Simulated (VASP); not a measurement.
# MnAs: structure and properties in VASP, part 12 of 13

Aim: relax MnAs with LDA + U, compute its properties on that cell and hold them against experiment. The start is a computed cell from the Materials Project.

VASP 6.6.1, plane waves and PAW; the level of theory is named at each step.

Still holding for the runs below: The magnetic order is the lowest of the few collinear ones that converged above; longer or canted patterns were not tried. The k-mesh is coarse for a metal. A U on the itinerant d states of such a compound is hard to justify; it moves the bands at the Fermi level and favours large moments.

So far. Step 12 (Total and projected DOS (LDA + U)): The finer mesh and the other smearing move the Fermi level by -0.02 eV from the 8×8×5 run, a small shift, which tests the Fermi level alone. Of the states within 0.3 eV of the Fermi level, the largest shares in the PAW spheres are As p 31 %, Mn d 19 % and Mn p 5 %. The rest lies in smaller channels or between the spheres. Step 13 (Vibrations at Γ (LDA + U)): The three acoustic modes lie within 0.1 cm⁻¹ of zero, and all others are real.

## Step 14: Volume scan with LDA + U, volume scale 0.94

Level of this step: LDA, DFT+U (Mn d 5 eV), spin-polarised from a ferromagnetic start; plane waves and PAW (Mn_pv, As) (VASP).

An equation of state needs energies on both sides of the minimum, all on one mesh and cutoff.

INCAR

```
SYSTEM = MnAs
PREC = Accurate
ENCUT = 400
EDIFF = 1E-06
NELM = 100
ISMEAR = 0
SIGMA = 0.05
LREAL = .FALSE.
ALGO = Normal
GGA = CA
NBANDS = 31
ISPIN = 2
MAGMOM = 4.215 4.215 -0.221 -0.221
LDAU = .TRUE.
LDAUTYPE = 2
LDAUL = 2 -1
LDAUU = 5 0
LDAUJ = 0 0
LDAUPRINT = 1
LASPH = .TRUE.
LMAXMIX = 4
LORBIT = 11
LWAVE = .FALSE.
LCHARG = .FALSE.
KPAR = 8
ISIF = 2
```

POSCAR

```
MnAs
1.0
    3.6800947804      0.0000000000      0.0000000000
   -1.8400473901      3.1870555681      0.0000000000
    0.0000000000      0.0000000000      5.7619584287
Mn As
2 2
Direct
    0.0000000000      0.0000000000      0.0000000000
    0.0000000000      0.0000000000      0.5000000000
    0.6666666700      0.3333333300      0.7500000000
    0.3333333300      0.6666666700      0.2500000000
```

KPOINTS

```
Automatic mesh
0
Gamma
8 8 5
0 0 0
```

PAW data sets: Mn_pv and As (LDA family, release 64).

Launch:

```sh
mpirun -np 8 vasp_std
```

Log:

```text
[... set-up lines as in an earlier step ...]
 entering main loop
       N       E                     dE             d eps       ncg     rms          rms(c)
DAV:   1     0.313800252248E+03    0.31380E+03   -0.16744E+04  4024   0.103E+03
DAV:   2    -0.728011510323E+01   -0.32108E+03   -0.30468E+03  3825   0.328E+02
DAV:   3    -0.249148430433E+02   -0.17635E+02   -0.17356E+02  4380   0.861E+01
DAV:   4    -0.251788423315E+02   -0.26400E+00   -0.26369E+00  4042   0.105E+01
DAV:   5    -0.251823354976E+02   -0.34932E-02   -0.34930E-02  4378   0.130E+00    0.160E+01
DAV:   6    -0.253549535678E+02   -0.17262E+00   -0.16090E+01  4007   0.458E+01    0.193E+01
DAV:   7    -0.252773251161E+02    0.77628E-01   -0.28048E+00  3993   0.181E+01    0.795E+00
DAV:   8    -0.252690667592E+02    0.82584E-02   -0.26222E-01  4361   0.491E+00    0.439E+00
DAV:   9    -0.252488229226E+02    0.20244E-01   -0.43153E-02  4128   0.183E+00    0.108E+00
DAV:  10    -0.252552299783E+02   -0.64071E-02   -0.13849E-02  4417   0.130E+00    0.330E-01
DAV:  11    -0.252556645518E+02   -0.43457E-03   -0.14246E-03  4035   0.281E-01    0.135E-01
DAV:  12    -0.252557059359E+02   -0.41384E-04   -0.79318E-05  4249   0.746E-02    0.571E-02
DAV:  13    -0.252557280716E+02   -0.22136E-04   -0.72291E-05  4303   0.394E-02    0.261E-02
DAV:  14    -0.252557308397E+02   -0.27680E-05   -0.56324E-06  4154   0.163E-02    0.118E-02
DAV:  15    -0.252557304474E+02    0.39227E-06   -0.20590E-06  3547   0.101E-02
   1 F= -.25255730E+02 E0= -.25254129E+02  d E =-.320324E-02  mag=     7.9601
```

The job ended after 13 s (8 MPI ranks of Intel Xeon Platinum 8375C at 2.90GHz (Ice Lake), shared host; peak memory 1.6 GiB).

OUTCAR, selected parts (step 14):

```text
   ENCUT  =  400.0 eV  29.40 Ry    5.42 a.u.   6.00  6.00  9.40*2*pi/ulx,y,z

   NELECT =      36.0000    total number of electrons

atom =   1  type =  1  l = 2

 onsite density matrix

spin component  1

  0.9115 -0.0000 -0.0000  0.0181 -0.0000
 -0.0000  0.8976 -0.0000  0.0000  0.0181
 -0.0000 -0.0000  0.9240 -0.0000 -0.0000
  0.0181  0.0000 -0.0000  0.8976  0.0000
 -0.0000  0.0181 -0.0000  0.0000  0.9115

spin component  2

  0.0783  0.0000 -0.0000 -0.0620  0.0000
  0.0000  0.1198  0.0000  0.0000 -0.0620
 -0.0000  0.0000  0.0599  0.0000 -0.0000
 -0.0620  0.0000  0.0000  0.1198 -0.0000
  0.0000 -0.0620 -0.0000 -0.0000  0.0783

 occupancies and eigenvectors

  o =  0.0337  v =  0.0000  0.0000  0.0000  0.0000  0.0000  0.3971 -0.5095 -0.0000  0.2858 -0.7078      0.0000  0.0000  0.0000  0.0000  0.0000  0.0000  0.0000  0.0000  0.0000  0.0000
  o =  0.0337  v =  0.0000  0.0000  0.0000  0.0000  0.0000  0.7078  0.2858  0.0000  0.5095  0.3971      0.0000  0.0000  0.0000  0.0000  0.0000  0.0000  0.0000  0.0000  0.0000  0.0000
  o =  0.0599  v =  0.0000  0.0000  0.0000  0.0000  0.0000  0.0000  0.0000 -1.0000  0.0000  0.0000      0.0000  0.0000  0.0000  0.0000  0.0000  0.0000  0.0000  0.0000  0.0000  0.0000
  o =  0.1644  v =  0.0000  0.0000  0.0000  0.0000  0.0000  0.2861  0.7076  0.0000 -0.3975 -0.5093      0.0000  0.0000  0.0000  0.0000  0.0000  0.0000  0.0000  0.0000  0.0000  0.0000
  o =  0.1644  v =  0.0000  0.0000  0.0000  0.0000  0.0000 -0.5093  0.3975  0.0000  0.7076 -0.2861      0.0000  0.0000  0.0000  0.0000  0.0000  0.0000  0.0000  0.0000  0.0000  0.0000
  o =  0.8852  v = -0.2777 -0.7182  0.0000  0.4035  0.4943  0.0000  0.0000  0.0000  0.0000  0.0000      0.0000  0.0000  0.0000  0.0000  0.0000  0.0000  0.0000  0.0000  0.0000  0.0000
  o =  0.8852  v = -0.4943  0.4035 -0.0000  0.7182 -0.2777  0.0000  0.0000  0.0000  0.0000  0.0000      0.0000  0.0000  0.0000  0.0000  0.0000  0.0000  0.0000  0.0000  0.0000  0.0000
  o =  0.9240  v =  0.4035 -0.4943 -0.0000  0.2777 -0.7182  0.0000  0.0000  0.0000  0.0000  0.0000      0.0000  0.0000  0.0000  0.0000  0.0000  0.0000  0.0000  0.0000  0.0000  0.0000
  o =  0.9240  v =  0.7182  0.2777  0.0000  0.4943  0.4035  0.0000  0.0000  0.0000  0.0000  0.0000      0.0000  0.0000  0.0000  0.0000  0.0000  0.0000  0.0000  0.0000  0.0000  0.0000
  o =  0.9240  v = -0.0000 -0.0000  1.0000 -0.0000 -0.0000  0.0000  0.0000  0.0000  0.0000  0.0000      0.0000  0.0000  0.0000  0.0000  0.0000  0.0000  0.0000  0.0000  0.0000  0.0000

atom =   2  type =  1  l = 2

 onsite density matrix

spin component  1

  0.9115  0.0000 -0.0000 -0.0181 -0.0000
  0.0000  0.8976  0.0000  0.0000 -0.0181
 -0.0000  0.0000  0.9240  0.0000 -0.0000
 -0.0181  0.0000  0.0000  0.8976 -0.0000
 -0.0000 -0.0181 -0.0000 -0.0000  0.9115

spin component  2

  0.0783 -0.0000 -0.0000  0.0620  0.0000
 -0.0000  0.1198 -0.0000  0.0000  0.0620
 -0.0000 -0.0000  0.0599 -0.0000 -0.0000
  0.0620  0.0000 -0.0000  0.1198  0.0000
  0.0000  0.0620 -0.0000  0.0000  0.0783

 occupancies and eigenvectors

  o =  0.0337  v =  0.0000  0.0000  0.0000  0.0000  0.0000  0.3973  0.5094 -0.0000 -0.2860 -0.7077      0.0000  0.0000  0.0000  0.0000  0.0000  0.0000  0.0000  0.0000  0.0000  0.0000
  o =  0.0337  v =  0.0000  0.0000  0.0000  0.0000  0.0000  0.7077 -0.2860  0.0000 -0.5094  0.3973      0.0000  0.0000  0.0000  0.0000  0.0000  0.0000  0.0000  0.0000  0.0000  0.0000
  o =  0.0599  v =  0.0000  0.0000  0.0000  0.0000  0.0000  0.0000 -0.0000 -1.0000 -0.0000  0.0000      0.0000  0.0000  0.0000  0.0000  0.0000  0.0000  0.0000  0.0000  0.0000  0.0000
  o =  0.1644  v =  0.0000  0.0000  0.0000  0.0000  0.0000  0.2861 -0.7076  0.0000  0.3975 -0.5093      0.0000  0.0000  0.0000  0.0000  0.0000  0.0000  0.0000  0.0000  0.0000  0.0000
  o =  0.1644  v =  0.0000  0.0000  0.0000  0.0000  0.0000 -0.5093 -0.3975  0.0000 -0.7076 -0.2861      0.0000  0.0000  0.0000  0.0000  0.0000  0.0000  0.0000  0.0000  0.0000  0.0000
  o =  0.8852  v = -0.2777  0.7182  0.0000 -0.4035  0.4943  0.0000  0.0000  0.0000  0.0000  0.0000      0.0000  0.0000  0.0000  0.0000  0.0000  0.0000  0.0000  0.0000  0.0000  0.0000
  o =  0.8852  v = -0.4943 -0.4035 -0.0000 -0.7182 -0.2777  0.0000  0.0000  0.0000  0.0000  0.0000      0.0000  0.0000  0.0000  0.0000  0.0000  0.0000  0.0000  0.0000  0.0000  0.0000
  o =  0.9240  v =  0.4035  0.4943 -0.0000 -0.2777 -0.7182  0.0000  0.0000  0.0000  0.0000  0.0000      0.0000  0.0000  0.0000  0.0000  0.0000  0.0000  0.0000  0.0000  0.0000  0.0000
  o =  0.9240  v =  0.7182 -0.2777  0.0000 -0.4943  0.4035  0.0000  0.0000  0.0000  0.0000  0.0000      0.0000  0.0000  0.0000  0.0000  0.0000  0.0000  0.0000  0.0000  0.0000  0.0000
  o =  0.9240  v = -0.0000  0.0000  1.0000  0.0000 -0.0000  0.0000  0.0000  0.0000  0.0000  0.0000      0.0000  0.0000  0.0000  0.0000  0.0000  0.0000  0.0000  0.0000  0.0000  0.0000

 E-fermi :   7.0748

 spin component 1
 k-point     1 :       0.0000    0.0000    0.0000
  band No.  band energies     occupation
    ...
     15       1.9058      1.00000
     16       1.9058      1.00000
     17       2.5361      1.00000
     18       2.5361      1.00000
     19       3.9378      1.00000
     20       7.5793      0.00000
     21       7.5793      0.00000
     22       8.3230      0.00000
     23       9.0955      0.00000
     24       9.0955      0.00000
    ...

 k-point     2 :       0.1250   -0.0000    0.0000
  band No.  band energies     occupation
    ...
     17       2.4824      1.00000
     18       2.5307      1.00000
     19       3.9232      1.00000
     20       6.2275      1.00000
     21       7.0727      0.52452
     22       7.9809      0.00000
     23       8.4434      0.00000
     24       9.1845      0.00000
     25      11.8030      0.00000
     26      12.9378      0.00000
    ...

  Total        2.4156289      2.4156289      2.3919936      0.0000000     -0.0000000      0.0000000
  in kB       57.2693208     57.2693208     56.7089804      0.0000000     -0.0000000      0.0000000
  external PRESSURE =      57.0825407 kB  Pullay stress =       0.0000000 kB

 POSITION                                       TOTAL-FORCE (eV/Angst)
 -----------------------------------------------------------------------------------
      0.00000      0.00000      0.00000         0.000000     -0.000000      0.000000
      0.00000      0.00000      2.88098         0.000000     -0.000000      0.000000
      1.84005      1.06235      4.32147        -0.000000     -0.000000     -0.000000
     -0.00000      2.12470      1.44049        -0.000000      0.000000      0.000000
 -----------------------------------------------------------------------------------
    total drift:                                0.000000     -0.000000      0.000000

  FREE ENERGIE OF THE ION-ELECTRON SYSTEM (eV)
  ---------------------------------------------------
  free  energy   TOTEN  =       -25.2557304474 eV

  energy  without entropy=      -25.2525272035  energy(sigma->0) =      -25.25412883

 magnetization (x)
# of ion       s       p       d       tot
------------------------------------------
    1        0.037   0.025   4.077   4.139
    2        0.037   0.025   4.077   4.139
    3        0.018  -0.229   0.010  -0.201
    4        0.018  -0.229   0.010  -0.201
--------------------------------------------------
tot          0.109  -0.408   8.175   7.876

[... 4 parts as in an earlier step ...]

[... 17 further parts left out ...]
```

The scan keeps the cell's shape and the fractional positions fixed.

Numbers from this step:

```
irreducible k-points                              : 30
free energy (TOTEN)                               : -25.26 eV
energy at zero smearing                           : -25.25 eV
Fermi energy                                      : 7.075 eV
pressure                                          : 5.708 GPa
moment of the cell, from the last line of the log : 7.960 μB
```

Spin moment in the PAW sphere by atom:

```csv
atom,spin moment in the PAW sphere (μB)
Mn1,4.14
Mn2,4.14
As3,-0.20
As4,-0.20
```

The pressure here is 5.71 GPa.

## Step 15: Volume scan with LDA + U, volume scale 0.96

INCAR is that of step 14.

POSCAR

```
MnAs
1.0
    3.7060117947      0.0000000000      0.0000000000
   -1.8530058973      3.2095003609      0.0000000000
    0.0000000000      0.0000000000      5.8025369377
Mn As
2 2
Direct
    0.0000000000      0.0000000000      0.0000000000
    0.0000000000      0.0000000000      0.5000000000
    0.6666666700      0.3333333300      0.7500000000
    0.3333333300      0.6666666700      0.2500000000
```

KPOINTS is that of step 14.

Launch:

```sh
mpirun -np 8 vasp_std
```

Log:

```text
[... set-up lines as in an earlier step ...]
 entering main loop
       N       E                     dE             d eps       ncg     rms          rms(c)
DAV:   1     0.309583551371E+03    0.30958E+03   -0.16816E+04  4056   0.103E+03
DAV:   2    -0.783899389806E+01   -0.31742E+03   -0.30133E+03  3804   0.324E+02
DAV:   3    -0.249313063219E+02   -0.17092E+02   -0.16813E+02  4444   0.847E+01
DAV:   4    -0.251866181431E+02   -0.25531E+00   -0.25510E+00  4000   0.104E+01
DAV:   5    -0.251900293405E+02   -0.34112E-02   -0.34111E-02  4400   0.128E+00    0.156E+01
DAV:   6    -0.253937564703E+02   -0.20373E+00   -0.16547E+01  3986   0.460E+01    0.194E+01
DAV:   7    -0.253298215346E+02    0.63935E-01   -0.28338E+00  3965   0.180E+01    0.792E+00
DAV:   8    -0.253165047032E+02    0.13317E-01   -0.26527E-01  4348   0.494E+00    0.434E+00
DAV:   9    -0.252976270323E+02    0.18878E-01   -0.46525E-02  4130   0.185E+00    0.105E+00
DAV:  10    -0.253031001376E+02   -0.54731E-02   -0.13936E-02  4365   0.129E+00    0.304E-01
DAV:  11    -0.253034922939E+02   -0.39216E-03   -0.13835E-03  4105   0.261E-01    0.132E-01
DAV:  12    -0.253035261025E+02   -0.33809E-04   -0.73413E-05  4318   0.742E-02    0.563E-02
DAV:  13    -0.253035502942E+02   -0.24192E-04   -0.69312E-05  4276   0.383E-02    0.243E-02
DAV:  14    -0.253035525627E+02   -0.22685E-05   -0.51469E-06  4147   0.153E-02    0.111E-02
DAV:  15    -0.253035522455E+02    0.31716E-06   -0.17358E-06  3242   0.911E-03
   1 F= -.25303552E+02 E0= -.25302311E+02  d E =-.248211E-02  mag=     8.0222
```

The job ended after 18 s (8 MPI ranks; peak memory 1.6 GiB).

Parts of OUTCAR (step 15):

```text
   ENCUT  =  400.0 eV  29.40 Ry    5.42 a.u.   6.04  6.04  9.46*2*pi/ulx,y,z

   NELECT =      36.0000    total number of electrons

atom =   1  type =  1  l = 2

 onsite density matrix

spin component  1

  0.9129 -0.0000 -0.0000  0.0173 -0.0000
 -0.0000  0.9001 -0.0000  0.0000  0.0173
 -0.0000 -0.0000  0.9246 -0.0000 -0.0000
  0.0173  0.0000 -0.0000  0.9001  0.0000
 -0.0000  0.0173 -0.0000  0.0000  0.9129

spin component  2

  0.0742  0.0000 -0.0000 -0.0607  0.0000
  0.0000  0.1155  0.0000  0.0000 -0.0607
 -0.0000  0.0000  0.0535  0.0000 -0.0000
 -0.0607  0.0000  0.0000  0.1155 -0.0000
  0.0000 -0.0607 -0.0000 -0.0000  0.0742

 occupancies and eigenvectors

  o =  0.0308  v =  0.0000  0.0000  0.0000  0.0000  0.0000  0.3759 -0.5163 -0.0000  0.2692 -0.7209      0.0000  0.0000  0.0000  0.0000  0.0000  0.0000  0.0000  0.0000  0.0000  0.0000
  o =  0.0308  v =  0.0000  0.0000  0.0000  0.0000  0.0000  0.7209  0.2692  0.0000  0.5163  0.3759      0.0000  0.0000  0.0000  0.0000  0.0000  0.0000  0.0000  0.0000  0.0000  0.0000
  o =  0.0535  v =  0.0000  0.0000  0.0000  0.0000  0.0000  0.0000  0.0000 -1.0000  0.0000  0.0000      0.0000  0.0000  0.0000  0.0000  0.0000  0.0000  0.0000  0.0000  0.0000  0.0000
  o =  0.1589  v =  0.0000  0.0000  0.0000  0.0000  0.0000  0.2690  0.7210  0.0000 -0.3756 -0.5164      0.0000  0.0000  0.0000  0.0000  0.0000  0.0000  0.0000  0.0000  0.0000  0.0000
  o =  0.1589  v =  0.0000  0.0000  0.0000  0.0000  0.0000 -0.5164  0.3756  0.0000  0.7210 -0.2690      0.0000  0.0000  0.0000  0.0000  0.0000  0.0000  0.0000  0.0000  0.0000  0.0000
  o =  0.8881  v =  0.2639  0.7279 -0.0000 -0.3792 -0.5066  0.0000  0.0000  0.0000  0.0000  0.0000      0.0000  0.0000  0.0000  0.0000  0.0000  0.0000  0.0000  0.0000  0.0000  0.0000
  o =  0.8881  v = -0.5066  0.3792 -0.0000  0.7279 -0.2639  0.0000  0.0000  0.0000  0.0000  0.0000      0.0000  0.0000  0.0000  0.0000  0.0000  0.0000  0.0000  0.0000  0.0000  0.0000
  o =  0.9246  v = -0.0000 -0.0000 -1.0000 -0.0000 -0.0000  0.0000  0.0000  0.0000  0.0000  0.0000      0.0000  0.0000  0.0000  0.0000  0.0000  0.0000  0.0000  0.0000  0.0000  0.0000
  o =  0.9249  v =  0.3792 -0.5066  0.0000  0.2639 -0.7279  0.0000  0.0000  0.0000  0.0000  0.0000      0.0000  0.0000  0.0000  0.0000  0.0000  0.0000  0.0000  0.0000  0.0000  0.0000
  o =  0.9249  v =  0.7279  0.2639 -0.0000  0.5066  0.3792  0.0000  0.0000  0.0000  0.0000  0.0000      0.0000  0.0000  0.0000  0.0000  0.0000  0.0000  0.0000  0.0000  0.0000  0.0000

atom =   2  type =  1  l = 2

 onsite density matrix

spin component  1

  0.9129  0.0000 -0.0000 -0.0173 -0.0000
  0.0000  0.9001  0.0000  0.0000 -0.0173
 -0.0000  0.0000  0.9246  0.0000 -0.0000
 -0.0173  0.0000  0.0000  0.9001 -0.0000
 -0.0000 -0.0173 -0.0000 -0.0000  0.9129

spin component  2

  0.0742 -0.0000 -0.0000  0.0607  0.0000
 -0.0000  0.1155 -0.0000  0.0000  0.0607
 -0.0000 -0.0000  0.0535 -0.0000 -0.0000
  0.0607  0.0000 -0.0000  0.1155  0.0000
  0.0000  0.0607 -0.0000  0.0000  0.0742

 occupancies and eigenvectors

  o =  0.0308  v =  0.0000  0.0000  0.0000  0.0000  0.0000  0.3744  0.5168 -0.0000 -0.2682 -0.7216      0.0000  0.0000  0.0000  0.0000  0.0000  0.0000  0.0000  0.0000  0.0000  0.0000
  o =  0.0308  v =  0.0000  0.0000  0.0000  0.0000  0.0000  0.7216 -0.2682  0.0000 -0.5168  0.3744      0.0000  0.0000  0.0000  0.0000  0.0000  0.0000  0.0000  0.0000  0.0000  0.0000
  o =  0.0535  v =  0.0000  0.0000  0.0000  0.0000  0.0000  0.0000 -0.0000 -1.0000 -0.0000  0.0000      0.0000  0.0000  0.0000  0.0000  0.0000  0.0000  0.0000  0.0000  0.0000  0.0000
  o =  0.1589  v =  0.0000  0.0000  0.0000  0.0000  0.0000  0.2689 -0.7211  0.0000  0.3755 -0.5165      0.0000  0.0000  0.0000  0.0000  0.0000  0.0000  0.0000  0.0000  0.0000  0.0000
  o =  0.1589  v =  0.0000  0.0000  0.0000  0.0000  0.0000 -0.5165 -0.3755  0.0000 -0.7211 -0.2689      0.0000  0.0000  0.0000  0.0000  0.0000  0.0000  0.0000  0.0000  0.0000  0.0000
  o =  0.8881  v =  0.2640 -0.7279 -0.0000  0.3793 -0.5066  0.0000  0.0000  0.0000  0.0000  0.0000      0.0000  0.0000  0.0000  0.0000  0.0000  0.0000  0.0000  0.0000  0.0000  0.0000
  o =  0.8881  v = -0.5066 -0.3793 -0.0000 -0.7279 -0.2640  0.0000  0.0000  0.0000  0.0000  0.0000      0.0000  0.0000  0.0000  0.0000  0.0000  0.0000  0.0000  0.0000  0.0000  0.0000
  o =  0.9246  v = -0.0000  0.0000 -1.0000  0.0000 -0.0000  0.0000  0.0000  0.0000  0.0000  0.0000      0.0000  0.0000  0.0000  0.0000  0.0000  0.0000  0.0000  0.0000  0.0000  0.0000
  o =  0.9249  v =  0.3793  0.5066  0.0000 -0.2640 -0.7279  0.0000  0.0000  0.0000  0.0000  0.0000      0.0000  0.0000  0.0000  0.0000  0.0000  0.0000  0.0000  0.0000  0.0000  0.0000
  o =  0.9249  v =  0.7279 -0.2640 -0.0000 -0.5066  0.3793  0.0000  0.0000  0.0000  0.0000  0.0000      0.0000  0.0000  0.0000  0.0000  0.0000  0.0000  0.0000  0.0000  0.0000  0.0000

 E-fermi :   6.8194

 spin component 1
 k-point     1 :       0.0000    0.0000    0.0000
  band No.  band energies     occupation
    ...
     15       1.6688      1.00000
     16       1.6688      1.00000
     17       2.2655      1.00000
     18       2.2655      1.00000
     19       3.6462      1.00000
     20       7.3240      0.00000
     21       7.3240      0.00000
     22       8.0559      0.00000
     23       8.7752      0.00000
     24       8.7752      0.00000
    ...

 k-point     2 :       0.1250    0.0000    0.0000
  band No.  band energies     occupation
    ...
     16       1.7224      1.00000
     17       2.2146      1.00000
     18       2.2606      1.00000
     19       3.6347      1.00000
     20       5.9711      1.00000
     21       6.8220      0.47037
     22       7.6750      0.00000
     23       8.1676      0.00000
     24       8.8694      0.00000
     25      11.4971      0.00000
    ...

  Total        1.6192349      1.6192349      1.6093383      0.0000000      0.0000000      0.0000000
  in kB       37.5887852     37.5887852     37.3590471      0.0000000      0.0000000      0.0000000
  external PRESSURE =      37.5122058 kB  Pullay stress =       0.0000000 kB

 POSITION                                       TOTAL-FORCE (eV/Angst)
 -----------------------------------------------------------------------------------
      0.00000      0.00000      0.00000        -0.000000      0.000000      0.000000
      0.00000      0.00000      2.90127        -0.000000      0.000000      0.000000
      1.85301      1.06983      4.35190        -0.000000      0.000000     -0.000000
     -0.00000      2.13967      1.45063         0.000000     -0.000000     -0.000000
 -----------------------------------------------------------------------------------
    total drift:                                0.000000     -0.000000      0.000000

  FREE ENERGIE OF THE ION-ELECTRON SYSTEM (eV)
  ---------------------------------------------------
  free  energy   TOTEN  =       -25.3035522455 eV

  energy  without entropy=      -25.3010701361  energy(sigma->0) =      -25.30231119

 magnetization (x)
# of ion       s       p       d       tot
------------------------------------------
    1        0.038   0.025   4.109   4.172
    2        0.038   0.025   4.109   4.172
    3        0.017  -0.232   0.010  -0.205
    4        0.017  -0.232   0.010  -0.205
--------------------------------------------------
tot          0.110  -0.415   8.238   7.934

[... 5 parts as in an earlier step ...]

[... 16 further parts left out ...]
```

Numbers from this step:

```
free energy (TOTEN)                               : -25.30 eV
energy at zero smearing                           : -25.30 eV
Fermi energy                                      : 6.819 eV
pressure                                          : 3.751 GPa
moment of the cell, from the last line of the log : 8.022 μB
```

Spin moment in the PAW sphere by atom:

```csv
atom,spin moment in the PAW sphere (μB)
Mn1,4.17
Mn2,4.17
As3,-0.20
As4,-0.20
```

The pressure falls from 5.71 to 3.75 GPa.

The run ends at a pressure of 3.75 GPa.

[end of part 12 of 13]

[Lines on the potential files, build, host, timing and source positions are cut from VASP's logs without a mark.]

[Logs are printed without paths, hosts, clocks, repeated set-up lines and the standing remarks that a program may print on its own settings, such as how far it seeks lower states.]

[Hosts, paths, dates, database ids (printed as entryN), source tags and the programs' standing remarks are cut or masked in the printed files.]

[A measured line is paired with the nearest computed mode of its activity, which favours agreement.]

[In band tables of VASP the shares of atoms and orbitals are scaled to a sum of 1 inside the atoms' spheres.]
